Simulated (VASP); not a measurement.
# Shielding tensors and field gradients of AlHO2 (Bohmite), part 3 of 3

What are the shielding tensors of AlHO2 (Bohmite)? The cell has space group Cmc2_1. The start is a cell from a database of measured crystal structures.

VASP 6.6.1, plane waves and PAW; the level of theory is named at each step.

So far. Step 2 (Ground state): The cell has a gap of 5.29 eV on this mesh. Forces of up to 3.9 eV/Å remain in these settings, which points to faulty coordinates in the entry.

### Step 3. Shielding tensors (continued)

Level of this step: chemical shifts by linear response (GIPAW), LDA; plane waves and PAW (Al, O, H) (VASP).

OUTCAR, selected parts (step 3):

```text
 Found     84 irreducible k-points:

   k-points           NKPTS =     84   k-points in BZ     NKDIM =     84   number of bands    NBANDS=     24

   dimension x,y,z NGX =    50 NGY =   50 NGZ =   30
   dimension x,y,z NGXF=   100 NGYF=  100 NGZF=   60

   ENCUT  =  560.0 eV  41.16 Ry    6.42 a.u.  12.13 12.13  7.16*2*pi/ulx,y,z

   NELECT =      32.0000    total number of electrons

  Total       -2.0482129      1.9625621      1.5974557      0.0000000      0.0000000      0.0000000
  in kB      -50.2676443     48.1655857     39.2050734      0.0000000      0.0000000      0.0000000
  external PRESSURE =      12.3676716 kB  Pullay stress =       0.0000000 kB

  energy-cutoff  :      560.00
  volume of cell :       65.28
      direct lattice vectors                 reciprocal lattice vectors
     1.438000000 -6.120000000  0.000000000     0.347705146 -0.081699346  0.000000000
     1.438000000  6.120000000  0.000000000     0.347705146  0.081699346  0.000000000
     0.000000000  0.000000000  3.709000000     0.000000000  0.000000000  0.269614451

 POSITION                                       TOTAL-FORCE (eV/Angst)
 -----------------------------------------------------------------------------------
      1.43800     -2.24482      2.78175         0.000000      0.446321     -0.909523
      1.43800      2.24482      0.92725         0.000000     -0.446321     -0.909523
      1.43800      5.11877      2.72389         0.000000     -3.121284     -2.309885
      1.43800     -5.11877      0.86939         0.000000      3.121284     -2.309885
      1.43800      2.56918      2.71239         0.000000      0.351143      0.906169
      1.43800     -2.56918      0.85789         0.000000     -0.351143      0.906169
      1.43800      5.87275      3.26540         0.000000      2.851521      2.313239
      1.43800     -5.87275      1.41090         0.000000     -2.851521      2.313239
 -----------------------------------------------------------------------------------
    total drift:                               -0.000000     -0.000000     -0.000178

 Electric field gradients after diagonalization (V/A^2)
 (convention: |V_zz| > |V_xx| > |V_yy|)
----------------------------------------------------------------------
 ion       V_xx      V_yy      V_zz     asymmetry (V_yy - V_xx)/ V_zz
----------------------------------------------------------------------
   1      -6.945    -0.752     7.696       0.805
   2      -6.945    -0.752     7.696       0.805
   3     -68.242   -16.459    84.701       0.611
   4     -68.242   -16.459    84.701       0.611
   5     -12.339    -6.318    18.657       0.323
   6     -12.339    -6.318    18.657       0.323
   7     -26.909   -25.936    52.845       0.018
   8     -26.909   -25.936    52.845       0.018
----------------------------------------------------------------------

  ORBITAL MAGNETIC SUSCEPTIBILITY, excluding core contribution
 -------------------------------------------------------------
  Approximate magnetic susceptibility, pGv (10^-6 cm^3/mole)
     1        -39.902030          0.000000          0.000000
     2          0.000000        -40.424878          0.000000
     3          0.000000          0.000000        -40.500764
 -------------------------------------------------------------
  Approximate magnetic susceptibility, vGv (10^-6 cm^3/mole)
     1        -39.370072          0.000000          0.000000
     2          0.000000        -39.904128          0.000000
     3          0.000000          0.000000        -40.275888

  CSA tensor (J. Mason, Solid State Nucl. Magn. Reson. 2, 285 (1993))
  for chemical shielding  (including the isotropic core contribution)

  BDIR labels direction of applied magnetic field (i.e. B0)
  For BDIR==1, B0 along x-axis, etc.
  Induced field listed along cartesian directions for each BDIR
 ------------------------------------------------------------------------------------------
                 EXCLUDING G=0 CONTRIBUTION              INCLUDING G=0 CONTRIBUTION
 ------------------------------------------------------------------------------------------
  ion  BDIR            X           Y           Z                X           Y           Z
          (   iso_shield        span        skew ) (   iso_shield        span        skew )
 ------------------------------------------------------------------------------------------
    1     1     531.5302      0.0000      0.0000         541.3694      0.0000      0.0000
          2       0.0000    529.8474     -5.5603           0.0000    539.7981     -5.5603
          3       0.0000     -3.2282    537.1406           0.0000     -3.2282    547.1074
          (     532.8394     11.4205      0.3439 ) (     542.7583     11.4309      0.3645 )

    2     1     531.5302      0.0000      0.0000         541.3694      0.0000      0.0000
          2       0.0000    529.8474      5.5603           0.0000    539.7981      5.5603
          3       0.0000      3.2282    537.1406           0.0000      3.2282    547.1074
          (     532.8394     11.4205      0.3439 ) (     542.7583     11.4309      0.3645 )

    3     1     214.5562      0.0000      0.0000         224.3954      0.0000      0.0000
          2       0.0000    229.3354     -1.2981           0.0000    239.2860     -1.2981
          3       0.0000    -10.1044    203.5256           0.0000    -10.1044    213.4923
          (     215.8057     28.2163      0.1328 ) (     225.7246     28.2016      0.1414 )

    4     1     214.5562      0.0000      0.0000         224.3954      0.0000      0.0000
          2       0.0000    229.3354      1.2981           0.0000    239.2860      1.2981
          3       0.0000     10.1044    203.5256           0.0000     10.1044    213.4923
          (     215.8057     28.2163      0.1328 ) (     225.7246     28.2016      0.1414 )

    5     1     153.8564      0.0000      0.0000         163.6956      0.0000      0.0000
          2       0.0000    143.1095     -0.3278           0.0000    153.0602     -0.3278
          3       0.0000      3.6611    168.0218           0.0000      3.6611    177.9885
          (     154.9959     25.1342      0.1360 ) (     164.9148     25.1503      0.1454 )

    6     1     153.8564      0.0000      0.0000         163.6956      0.0000      0.0000
          2       0.0000    143.1095      0.3278           0.0000    153.0602      0.3278
          3       0.0000     -3.6611    168.0218           0.0000     -3.6611    177.9885
          (     154.9959     25.1342      0.1360 ) (     164.9148     25.1503      0.1454 )

    7     1       5.9653      0.0000      0.0000          15.8045      0.0000      0.0000
          2       0.0000     25.6996     13.9383           0.0000     35.6502     13.9383
          3       0.0000     13.1499     16.9216           0.0000     13.1499     26.8884
          (      16.1955     29.5828      0.9251 ) (      26.1144     29.6998      0.9172 )

    8     1       5.9653      0.0000      0.0000          15.8045      0.0000      0.0000
          2       0.0000     25.6996    -13.9383           0.0000     35.6502    -13.9383
          3       0.0000    -13.1499     16.9216           0.0000    -13.1499     26.8884
          (      16.1955     29.5828      0.9251 ) (      26.1144     29.6998      0.9172 )
 ------------------------------------------------------------------------------------------

[... 4 parts as in an earlier step ...]

[... 2 further parts left out ...]
```

The atoms bear forces, and field gradients depend strongly on their positions.

Numbers from this step:

* free energy (TOTEN): -56.9766 eV
* Fermi energy: 3.133 eV
* pressure: 1.237 GPa
* least direct gap on the k-mesh: 5.300 eV

Valence and core; the G = 0 term is that of a spherical sample. NMR shielding, by row:

| atom | isotropic shielding (ppm) | span (ppm) | skew | isotropic shielding without the G = 0 term (ppm) |
| --- | --- | --- | --- | --- |
| Al1 | 542.8 | 11.43 | 0.3645 | 532.8 |
| Al2 | 542.8 | 11.43 | 0.3645 | 532.8 |
| O3 | 225.7 | 28.2 | 0.1414 | 215.8 |
| O4 | 225.7 | 28.2 | 0.1414 | 215.8 |
| O5 | 164.9 | 25.15 | 0.1454 | 155 |
| O6 | 164.9 | 25.15 | 0.1454 | 155 |
| H7 | 26.11 | 29.7 | 0.9172 | 16.2 |
| H8 | 26.11 | 29.7 | 0.9172 | 16.2 |

Electric field gradients, by row:

| atom | Vxx (V/Å²) | Vyy (V/Å²) | Vzz (V/Å²) | asymmetry |
| --- | --- | --- | --- | --- |
| Al1 | -6.945 | -0.752 | 7.696 | 0.805 |
| Al2 | -6.945 | -0.752 | 7.696 | 0.805 |
| O3 | -68.24 | -16.46 | 84.7 | 0.611 |
| O4 | -68.24 | -16.46 | 84.7 | 0.611 |
| O5 | -12.34 | -6.318 | 18.66 | 0.323 |
| O6 | -12.34 | -6.318 | 18.66 | 0.323 |
| H7 | -26.91 | -25.94 | 52.84 | 0.018 |
| H8 | -26.91 | -25.94 | 52.84 | 0.018 |

### Step 4. What came out

```json
{"Al, isotropic shielding": "542.8 ppm", "O, isotropic shielding": "164.9, 225.7 ppm", "H, isotropic shielding": "26.1 ppm"}
```

At LDA the isotropic shieldings are Al 542.8 ppm; O 164.9, 225.7 ppm; H 26.1 ppm. The widest tensor is that of H7, with a span (largest less smallest principal value) of 29.7 ppm. The largest field gradient is Vzz = 84.7 V/Å² at O3. Shifts were not obtained, since a shift is the shielding of a reference compound, computed alike, less these values; differences between sites of one element need no reference, and the more shielded site has the lower shift. The G = 0 term is the part set by the sample's shape, taken here for a sphere. No finer mesh was run. The cell has space group Cmc2_1. The atoms weren't relaxed and carry forces of up to 3.9 eV/Å at LDA in the first shielding run, so the numbers belong to the given coordinates, and a relaxation would change them. So large a force or stress means that the entry has faulty coordinates, and the values can't be taken for those of the compound.

Wall times of the underlying runs (VASP, LDA, AlHO2, 8 atoms), all on 4 MPI ranks of Intel Xeon 6975P-C (Granite Rapids), shared host:

| run | k-mesh | cutoff | wall time |
| --- | --- | --- | --- |
| SCF | 7×7×5 | 520 eV | 15 s |
| NMR shieldings and field gradients | 8×8×6 | 560 eV | 13 min |

[Lines on the potential files, build, host, timing and source positions are cut from VASP's logs without a mark.]

[Logs are printed without paths, hosts, clocks, repeated set-up lines and the standing remarks that a program may print on its own settings, such as how far it seeks lower states.]

[Hosts, paths, dates, database ids (printed as entryN), source tags and the programs' standing remarks are cut or masked in the printed files.]
